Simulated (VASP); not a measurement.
# MgH2 (Pa-3) in VASP: single point with PBEsol

Aim: the single point of MgH2 with PBEsol.

All numbers are computed with VASP 6.6.1; they aren't measurements. Logs are shortened: lines on timing, memory, paths and dates and some standing lists are left out, and cuts for length are marked.

## Step 1: The crystal as given

The structure is cubic, space group Pa-3 (No. 205). Conventional cell: a = 4.782 Å, b = 4.782 Å, c = 4.782 Å, α = 90.00°, β = 90.00°, γ = 90.00°. Mg (site symmetry -3) has 6 H at 1.96 Å as nearest neighbours. H (site symmetry 3) has 3 Mg at 1.96 Å as nearest neighbours.

Measurements of this composition are mostly on another form, of space group No. 136.

## Step 2: Single point, PBEsol

File INCAR:

```
SYSTEM = MgH2
ALGO     = Normal         ! electronic algorithm
EDIFF    = 1E-6           ! SCF threshold, eV
ENCUT    = 520            ! plane-wave cutoff, eV
GGA      = PS             ! functional
ISIF     = 2              ! what is computed and relaxed
ISMEAR   = 0              ! smearing method
LASPH    = .True.         ! aspherical terms in the spheres
LCHARG   = .False.        ! write CHGCAR
LREAL    = .False.        ! projectors in reciprocal space
LWAVE    = .False.        ! write WAVECAR
NBANDS   = 20             ! bands
NELM     = 100            ! most SCF steps
PREC     = Accurate       ! precision mode
SIGMA    = 0.01           ! smearing width, eV
```

File KPOINTS:

```
k-points
0
Gamma
  4 4 4
  0 0 0
```

File POSCAR:

```
MgH2
1.0
    4.7820170085      0.0000000000      0.0000000000
    0.0000000000      4.7820170085      0.0000000000
    0.0000000000      0.0000000000      4.7820170085
Mg H
4 8
Direct
    0.5000000000      0.5000000000      0.0000000000
    0.5000000000      0.0000000000      0.5000000000
    0.0000000000      0.5000000000      0.5000000000
    0.0000000000      0.0000000000      0.0000000000
    0.1517107384      0.8482892616      0.3482892616
    0.8482892616      0.3482892616      0.1517107384
    0.3482892616      0.1517107384      0.8482892616
    0.6517107384      0.6517107384      0.6517107384
    0.8482892616      0.1517107384      0.6517107384
    0.1517107384      0.6517107384      0.8482892616
    0.6517107384      0.8482892616      0.1517107384
    0.3482892616      0.3482892616      0.3482892616
```

Potentials or basis: VASP PAW PBE potentials, release 64 (Mg, H).

Started as:

```sh
$ cat potpaw_PBE.64/Mg/POTCAR potpaw_PBE.64/H/POTCAR > POTCAR
$ mpirun -np 1 vasp_std > vasp.out
```

OUTCAR:

```text
SYSTEM = MgH2
   EDIFF = 1E-6
   ENCUT = 520
   GGA = PS
   ISIF = 2
   ISMEAR = 0
   LASPH = .True.
   LREAL = .False.
   NELM = 100
   PREC = Accurate

 ion  position               nearest neighbor table
   1  0.500  0.500  0.000-   6 1.96   7 1.96   8 1.96  10 1.96  11 1.96  12 1.96   2 3.38   3 3.38
                             4 3.38   2 3.38   3 3.38   2 3.38   4 3.38   2 3.38   3 3.38   4 3.38
   2  0.500  0.000  0.500-   5 1.96   7 1.96   8 1.96   9 1.96  11 1.96  12 1.96   1 3.38   3 3.38
                             4 3.38   1 3.38   4 3.38   1 3.38   3 3.38   1 3.38   3 3.38   4 3.38
   3  0.000  0.500  0.500-   5 1.96   6 1.96   8 1.96   9 1.96  10 1.96  12 1.96   1 3.38   2 3.38
                             4 3.38   1 3.38   4 3.38   2 3.38   4 3.38   4 3.38   1 3.38   2 3.38
   4  0.000  0.000  0.000-   5 1.96   6 1.96   7 1.96   9 1.96  10 1.96  11 1.96   1 3.38   2 3.38
                             3 3.38   2 3.38   3 3.38   1 3.38   3 3.38   3 3.38   1 3.38   2 3.38
   5  0.152  0.848  0.348-   2 1.96   3 1.96   4 1.96
   6  0.848  0.348  0.152-   1 1.96   3 1.96   4 1.96
   7  0.348  0.152  0.848-   1 1.96   2 1.96   4 1.96
   8  0.652  0.652  0.652-   1 1.96   2 1.96   3 1.96
   9  0.848  0.152  0.652-   2 1.96   3 1.96   4 1.96
  10  0.152  0.652  0.848-   1 1.96   3 1.96   4 1.96
  11  0.652  0.848  0.152-   1 1.96   2 1.96   4 1.96
  12  0.348  0.348  0.348-   1 1.96   2 1.96   3 1.96

  LATTYP: Found a simple cubic cell.
 ALAT       =     4.7820170085

  Lattice vectors:

 A1 = (   4.7820170085,   0.0000000000,   0.0000000000)
 A2 = (   0.0000000000,   4.7820170085,   0.0000000000)
 A3 = (   0.0000000000,   0.0000000000,   4.7820170085)

Analysis of symmetry for initial positions (statically):
=====================================================================
 Subroutine PRICEL returns:
 Original cell was already a primitive cell.

 Routine SETGRP: Setting up the symmetry group for a
 simple cubic supercell.

 Subroutine GETGRP returns: Found 24 space group operations
 (whereof  6 operations were pure point group operations)
 out of a pool of 48 trial point group operations.

The static configuration has the point symmetry S_6 .
 The point group associated with its full space group is T_h .

Analysis of symmetry for dynamics (positions and initial velocities):
=====================================================================
 Subroutine PRICEL returns:
 Original cell was already a primitive cell.

 Routine SETGRP: Setting up the symmetry group for a
 simple cubic supercell.

[... 125 lines left out ...]
   EFERMI =   0.00;   METHOD = LEGACY
   ISMEAR =     0;   SIGMA  =   0.01  broadening in eV -4-tet -1-fermi 0-gaus
   EFERMI_NEDOS =   21; number of points for ismear=-14 and -15
   IALGO  =     38    algorithm
   IMIX   =      4    mixing-type and parameters
     AMIX     =   0.40;   BMIX     =  1.00
     AMIX_MAG =   1.60;   BMIX_MAG =  1.00
  volume/ion in A,a.u.               =       9.11        61.50
  Fermi-wavevector in a.u.,A,eV,Ry     =   0.862655  1.630181 10.125092  0.744173
  Thomas-Fermi vector in A             =   1.980489
   LORBIT       =      0    0 simple, 1 ext, 2 COOP (PROOUT), +10 PAW based schemes
   GGA     = PS    functional components
   LHFCALC =     F    Hartree Fock is set to
   AEXX    =    0.0000 exact exchange contribution
   IVDW    =     0    specifies the selected vdW correction
   LEPSILON=     F    determine dielectric tensor
   LRPA    =     F    only Hartree local field effects (RPA)
 non-spin polarized calculation
 Gauss-broadening in eV      SIGMA  =   0.01
  energy-cutoff  :      520.00
  volume of cell :      109.35
 maximum number of plane-waves:      3016
   NGX = 17   NGY = 17   NGZ = 17

 number of electron      15.9999992 magnetization

 Free energy of the ion-electron system (eV)
  ---------------------------------------------------
  ext. energy  EPLUGINS =         0.00000000
  ---------------------------------------------------
  free energy    TOTEN  =       -35.26862608 eV

  energy without entropy =      -35.26862608  energy(sigma->0) =      -35.26862608

 E-fermi :   1.4567     XC(G=0):  -9.0846

 val. band max:        1.3757006182   @ k =   0.0000   0.0000   0.0000
 cond. band min:       3.8949686812   @ k =   0.5000   0.0000   0.0000
 fundamental gap:      2.5192680630
 Fermi energy:         1.4566610769

 k-point     1 :       0.0000    0.0000    0.0000
  band No.  band energies     occupation
      1      -7.0397      2.00000
      2      -2.1525      2.00000
      3      -2.1525      2.00000
      4      -2.1525      2.00000
      5      -1.0910      2.00000
      6      -1.0910      2.00000
[... 242 lines left out ...]
     19      11.6933      0.00000
     20      11.6933      0.00000

------------------------ aborting loop because EDIFF is reached ----------------------------------------

  FORCE on cell =-STRESS in cart. coord.  units (eV):
  Direction    XX          YY          ZZ          XY          YZ          ZX
  --------------------------------------------------------------------------------------
  -------------------------------------------------------------------------------------
  Total       -0.1670060     -0.1670060     -0.1670060     -0.0000000      0.0000000      0.0000000
  in kB       -2.4468611     -2.4468611     -2.4468611     -0.0000000      0.0000000      0.0000000
  external PRESSURE =      -2.4468611 kB  Pullay stress =       0.0000000 kB

 VOLUME and BASIS-vectors are now :
 -----------------------------------------------------------------------------
  energy-cutoff  :      520.00
  volume of cell :      109.35
      direct lattice vectors                 reciprocal lattice vectors
     4.782017009  0.000000000  0.000000000     0.209116780  0.000000000  0.000000000
     0.000000000  4.782017009  0.000000000     0.000000000  0.209116780  0.000000000
     0.000000000  0.000000000  4.782017009     0.000000000  0.000000000  0.209116780

 POSITION                                       TOTAL-FORCE (eV/Angst)
 -----------------------------------------------------------------------------------
      2.39101      2.39101      0.00000         0.000000     -0.000000     -0.000000
      2.39101      0.00000      2.39101         0.000000     -0.000000     -0.000000
      0.00000      2.39101      2.39101         0.000000     -0.000000     -0.000000
      0.00000      0.00000      0.00000         0.000000     -0.000000     -0.000000
      0.72548      4.05653      1.66553        -0.000575      0.000575      0.000575
      4.05653      1.66553      0.72548         0.000575      0.000575     -0.000575
      1.66553      0.72548      4.05653         0.000575     -0.000575      0.000575
      3.11649      3.11649      3.11649        -0.000575     -0.000575     -0.000575
      4.05653      0.72548      3.11649         0.000575     -0.000575     -0.000575
      0.72548      3.11649      4.05653        -0.000575     -0.000575      0.000575
      3.11649      4.05653      0.72548        -0.000575      0.000575     -0.000575
      1.66553      1.66553      1.66553         0.000575      0.000575      0.000575
 -----------------------------------------------------------------------------------
    total drift:                                0.000000     -0.000000      0.000000

  FREE ENERGIE OF THE ION-ELECTRON SYSTEM (eV)
  ---------------------------------------------------
  free  energy   TOTEN  =       -35.2686260831 eV

  energy  without entropy=      -35.2686260831  energy(sigma->0) =      -35.26862608
```

Wall time 21 s (1 thread of Intel Xeon Platinum 8559C (Emerald Rapids), shared host); peak memory 0.21 GiB.

Results:

```
Free energy            : -35.2686 eV
Pressure               : -0.2 GPa
Band gap on the k mesh : 2.52 eV, indirect (least direct gap 3.27 eV)
```

Levels at points of the mesh, in eV from the valence-band top:
```tsv
k point	band 6	band 7	band 8	band 9	band 10	band 11
(0.00, 0.00, 0.00)	-2.47	-2.47	0.00	3.45	3.45	3.45
(0.50, 0.00, 0.00)	-2.46	-1.49	-1.49	2.52	2.52	4.69
(0.50, 0.50, 0.00)	-1.73	-1.73	-1.73	3.67	3.67	3.67
(0.50, 0.50, 0.50)	-3.86	-3.86	-3.86	6.03	6.03	6.03
```

Caveat: the PAW data sets were made with another functional, which shifts forces and pressure a little. As with any semilocal functional, this PBEsol gap is likely too small.
